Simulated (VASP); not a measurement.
# Mo2C (Pbcn) in VASP: a series of runs, part 3 of 3

VASP 6.6.1. Earlier steps stand in the parts before.

## 5. Relaxation of cell and atoms, PBE

This run uses another cell than the first one, of 12.52 Å³/atom, 1.011 times its volume.

INCAR

```
PREC = Accurate
ENCUT = 600
EDIFF = 1E-7
ISMEAR = 1
SIGMA = 0.1
LREAL = False
LASPH = True
NELM = 80
ALGO = Normal
ISIF = 3
LWAVE = False
LCHARG = False
GGA = PE
IBRION = 2
NSW = 90
EDIFFG = -0.005
KPAR = 4
```

KPOINTS

```
Automatic mesh
0
Gamma
  8 6 8
```

POSCAR

```
Mo2C                                    
1.0
    4.7476456414      0.0000000000      0.0000000000
    0.0000000000      6.0599485542      0.0000000000
    0.0000000000      0.0000000000      5.2231657940
  Mo              C             
     8     4
Direct
     0.2462155106213819    0.1224352119321154    0.0796043298429671
     0.2537844893786182    0.3775647880678847    0.5796043298429671
     0.7462155106213819    0.3775647880678847    0.9203956701570329
     0.7537844893786181    0.1224352119321154    0.4203956701570329
     0.7537844893786181    0.8775647880678846    0.9203956701570329
     0.7462155106213819    0.6224352119321154    0.4203956701570329
     0.2537844893786182    0.6224352119321154    0.0796043298429671
     0.2462155106213819    0.8775647880678846    0.5796043298429671
     0.0000000000000000    0.3770740184691558    0.2500000000000000
     0.5000000000000000    0.1229259815308441    0.7500000000000000
     0.0000000000000000    0.6229259815308442    0.7500000000000000
     0.5000000000000000    0.8770740184691558    0.2500000000000000
```

Potentials or basis: VASP PAW PBE potentials, release 64 (Mo_sv, C).

On the command line:

```
$ cat potpaw_PBE.64/Mo_sv/POTCAR potpaw_PBE.64/C/POTCAR > POTCAR
$ mpirun -np 4 vasp_std > vasp.out
```

OUTCAR:

```text
PREC = Accurate
   ENCUT = 600
   EDIFF = 1E-7
   ISMEAR = 1
   LREAL = False
   LASPH = True
   NELM = 80
   ISIF = 3
   GGA = PE
   IBRION = 2
   NSW = 90
   EDIFFG = -0.005

 ion  position               nearest neighbor table
   1  0.246  0.122  0.080-  10 2.10  12 2.11   9 2.13   5 2.89   4 2.94   5 2.95   3 2.95   3 2.95
                             4 3.00   8 3.00   8 3.00   7 3.03   7 3.03   2 3.04   2 3.04
   2  0.254  0.378  0.580-   9 2.10  11 2.11  10 2.13   6 2.89   3 2.94   6 2.95   4 2.95   4 2.95
                             3 3.00   7 3.00   7 3.00   8 3.03   8 3.03   1 3.04   1 3.04
   3  0.746  0.378  0.920-   9 2.10  11 2.11  10 2.13   7 2.89   2 2.94   7 2.95   1 2.95   1 2.95
                             2 3.00   6 3.00   6 3.00   5 3.03   5 3.03   4 3.04   4 3.04
   4  0.754  0.122  0.420-  10 2.10  12 2.11   9 2.13   8 2.89   1 2.94   8 2.95   2 2.95   2 2.95
                             1 3.00   5 3.00   5 3.00   6 3.03   6 3.03   3 3.04   3 3.04
   5  0.754  0.878  0.920-  12 2.10  10 2.11  11 2.13   1 2.89   8 2.94   1 2.95   7 2.95   7 2.95
                             8 3.00   4 3.00   4 3.00   3 3.03   3 3.03   6 3.04   6 3.04
   6  0.746  0.622  0.420-  11 2.10   9 2.11  12 2.13   2 2.89   7 2.94   2 2.95   8 2.95   8 2.95
                             7 3.00   3 3.00   3 3.00   4 3.03   4 3.03   5 3.04   5 3.04
   7  0.254  0.622  0.080-  11 2.10   9 2.11  12 2.13   3 2.89   6 2.94   3 2.95   5 2.95   5 2.95
                             6 3.00   2 3.00   2 3.00   1 3.03   1 3.03   8 3.04   8 3.04
   8  0.246  0.878  0.580-  12 2.10  10 2.11  11 2.13   4 2.89   5 2.94   4 2.95   6 2.95   6 2.95
                             5 3.00   1 3.00   1 3.00   2 3.03   2 3.03   7 3.04   7 3.04
   9  0.000  0.377  0.250-   2 2.10   3 2.10   6 2.11   7 2.11   1 2.13   4 2.13
  10  0.500  0.123  0.750-   1 2.10   4 2.10   5 2.11   8 2.11   3 2.13   2 2.13
  11  0.000  0.623  0.750-   6 2.10   7 2.10   2 2.11   3 2.11   5 2.13   8 2.13
  12  0.500  0.877  0.250-   5 2.10   8 2.10   1 2.11   4 2.11   7 2.13   6 2.13

  LATTYP: Found a simple orthorhombic cell.
 ALAT       =     4.7476456414
 B/A-ratio  =     1.1001591501
 C/A-ratio  =     1.2764113019

  Lattice vectors:

 A1 = (  -4.7476456414,   0.0000000000,   0.0000000000)
 A2 = (   0.0000000000,   0.0000000000,   5.2231657940)
 A3 = (   0.0000000000,   6.0599485542,   0.0000000000)
[... 193 lines left out ...]
  ext. energy  EPLUGINS =         0.00000000
  ---------------------------------------------------
  free energy    TOTEN  =      -126.07018163 eV

  energy without entropy =     -126.06932834  energy(sigma->0) =     -126.06989720

 E-fermi :  12.0404     XC(G=0): -13.2687

 val. band max:       12.0324718860   @ k =   0.3750   0.5000   0.2500
 cond. band min:      12.0543951483   @ k =   0.2500   0.3333   0.3750
 fundamental gap:      0.0219232623
 Fermi energy:        12.0403596875

 k-point     1 :       0.0000    0.0000    0.0000
  band No.  band energies     occupation
      1     -49.4227      2.00000
      2     -49.3075      2.00000
      3     -49.3055      2.00000
      4     -49.2963      2.00000
      5     -49.2772      2.00000
      6     -49.2580      2.00000
[... 1885 lines left out ...]
     75      14.0735      0.00000
     76      14.2955      0.00000

 [... further k-points ...]

------------------------ aborting loop because EDIFF is reached ----------------------------------------

  FORCE on cell =-STRESS in cart. coord.  units (eV):
  Direction    XX          YY          ZZ          XY          YZ          ZX
  --------------------------------------------------------------------------------------
  -------------------------------------------------------------------------------------
  Total       -0.0049153      0.0122193      0.0199239      0.0000000      0.0000000      0.0000000
  in kB       -0.0524056      0.1302792      0.2124239      0.0000000      0.0000000      0.0000000
  external PRESSURE =       0.0967658 kB  Pullay stress =       0.0000000 kB

 VOLUME and BASIS-vectors are now :
 -----------------------------------------------------------------------------
  energy-cutoff  :      600.00
  volume of cell :      150.27
      direct lattice vectors                 reciprocal lattice vectors
     4.747645641  0.000000000  0.000000000     0.210630716  0.000000000  0.000000000
     0.000000000  6.059948554  0.000000000     0.000000000  0.165017903  0.000000000
     0.000000000  0.000000000  5.223165794     0.000000000  0.000000000  0.191454769

 POSITION                                       TOTAL-FORCE (eV/Angst)
 -----------------------------------------------------------------------------------
      1.16894      0.74195      0.41579         0.000844     -0.001123     -0.000075
      1.20488      2.28802      3.02737        -0.000844      0.001123     -0.000075
      3.54277      2.28802      4.80738         0.000844      0.001123      0.000075
      3.57870      0.74195      2.19580        -0.000844     -0.001123      0.000075
      3.57870      5.31800      4.80738        -0.000844      0.001123      0.000075
      3.54277      3.77193      2.19580         0.000844     -0.001123      0.000075
      1.20488      3.77193      0.41579        -0.000844     -0.001123     -0.000075
      1.16894      5.31800      3.02737         0.000844      0.001123     -0.000075
      0.00000      2.28505      1.30579         0.000000     -0.002916     -0.000000
      2.37382      0.74493      3.91737         0.000000      0.002916      0.000000
      0.00000      3.77490      3.91737         0.000000      0.002916      0.000000
      2.37382      5.31502      1.30579         0.000000     -0.002916      0.000000
 -----------------------------------------------------------------------------------
    total drift:                                0.000000      0.000000      0.000000

  FREE ENERGIE OF THE ION-ELECTRON SYSTEM (eV)
  ---------------------------------------------------
  free  energy   TOTEN  =      -126.0701816306 eV

  energy  without entropy=     -126.0693283413  energy(sigma->0) =     -126.06989720

 reached required accuracy - stopping structural energy minimisation
```

CONTCAR:

```text
Mo2C
   1.00000000000000
     4.7476456414000001    0.0000000000000000    0.0000000000000000
     0.0000000000000000    6.0599485542000000    0.0000000000000000
     0.0000000000000000    0.0000000000000000    5.2231657939999998
  Mo              C
     8     4
Direct
     0.2462155106213828    0.1224352119321139    0.0796043298429652
     0.2537844893786172    0.3775647880678861    0.5796043298429652
     0.7462155106213828    0.3775647880678861    0.9203956701570348
     0.7537844893786172    0.1224352119321139    0.4203956701570348
     0.7537844893786172    0.8775647880678861    0.9203956701570348
     0.7462155106213828    0.6224352119321139    0.4203956701570348
     0.2537844893786172    0.6224352119321139    0.0796043298429652
     0.2462155106213828    0.8775647880678861    0.5796043298429652
     0.0000000000000000    0.3770740184691590    0.2500000000000000
     0.5000000000000000    0.1229259815308410    0.7500000000000000
     0.0000000000000000    0.6229259815308410    0.7500000000000000
     0.5000000000000000    0.8770740184691590    0.2500000000000000

  0.00000000E+00  0.00000000E+00  0.00000000E+00
  0.00000000E+00  0.00000000E+00  0.00000000E+00
  0.00000000E+00  0.00000000E+00  0.00000000E+00
  0.00000000E+00  0.00000000E+00  0.00000000E+00
  0.00000000E+00  0.00000000E+00  0.00000000E+00
  0.00000000E+00  0.00000000E+00  0.00000000E+00
  0.00000000E+00  0.00000000E+00  0.00000000E+00
  0.00000000E+00  0.00000000E+00  0.00000000E+00
  0.00000000E+00  0.00000000E+00  0.00000000E+00
  0.00000000E+00  0.00000000E+00  0.00000000E+00
  0.00000000E+00  0.00000000E+00  0.00000000E+00
  0.00000000E+00  0.00000000E+00  0.00000000E+00
```

It took 5.3 min on 4 MPI ranks of Intel Xeon Platinum 8488C (Sapphire Rapids), shared host; peak memory 0.94 GiB.

Results:

- Free energy: -126.0702 eV
- Pressure after relaxing: 0.0 GPa
- Band gap on the k mesh: none (metal or under the smearing width)

Forces in eV/Å, atoms in the order of the input:
```
Mo   0.001 -0.001  0.000
Mo  -0.001  0.001  0.000
Mo   0.001  0.001  0.000
Mo  -0.001 -0.001  0.000
Mo  -0.001  0.001  0.000
Mo   0.001 -0.001  0.000
Mo  -0.001 -0.001  0.000
Mo   0.001  0.001  0.000
C    0.000 -0.003  0.000
C    0.000  0.003  0.000
C    0.000  0.003  0.000
C    0.000 -0.003  0.000
```

Final structure:
```
Mo C
1.0
     4.74765    0.00000    0.00000
     0.00000    6.05995    0.00000
     0.00000    0.00000    5.22317
Mo C
8 4
Direct
  0.24622 0.12244 0.07960
  0.25378 0.37756 0.57960
  0.74622 0.37756 0.92040
  0.75378 0.12244 0.42040
  0.75378 0.87756 0.92040
  0.74622 0.62244 0.42040
  0.25378 0.62244 0.07960
  0.24622 0.87756 0.57960
  0.00000 0.37707 0.25000
  0.50000 0.12293 0.75000
  0.00000 0.62293 0.75000
  0.50000 0.87707 0.25000
```

Levels at points of the mesh, in eV from the Fermi level:
```tsv
k point	band 60	band 61	band 62	band 63	band 64	band 65	band 66	band 67	band 68	band 69
(0.00, 0.00, 0.00)	-1.26	-1.09	-1.09	-0.76	-0.63	-0.61	0.53	0.84	0.88	0.99
(0.50, 0.00, 0.00)	-1.88	-1.01	-1.01	-0.82	-0.82	0.93	0.93	0.96	0.96	1.24
(0.00, 0.50, 0.00)	-1.66	-0.66	-0.66	-0.46	-0.46	0.18	0.18	0.68	0.68	1.09
(0.50, 0.50, 0.00)	-1.97	-1.20	-1.20	-0.80	-0.80	0.25	0.25	0.47	0.47	1.13
(0.00, 0.00, 0.50)	-1.50	-0.45	-0.45	0.03	0.03	0.31	0.31	0.65	0.65	1.68
(0.50, 0.00, 0.50)	-1.46	-0.60	-0.60	-0.60	-0.60	0.75	0.75	0.75	0.75	0.99
(0.00, 0.50, 0.50)	-1.97	0.10	0.10	0.10	0.10	0.49	0.49	0.49	0.49	1.41
(0.50, 0.50, 0.50)	-1.59	-0.86	-0.86	-0.86	-0.86	-0.64	-0.64	-0.64	-0.64	1.70
```

Caveat: the relaxation stopped at its first step, so nothing moved.
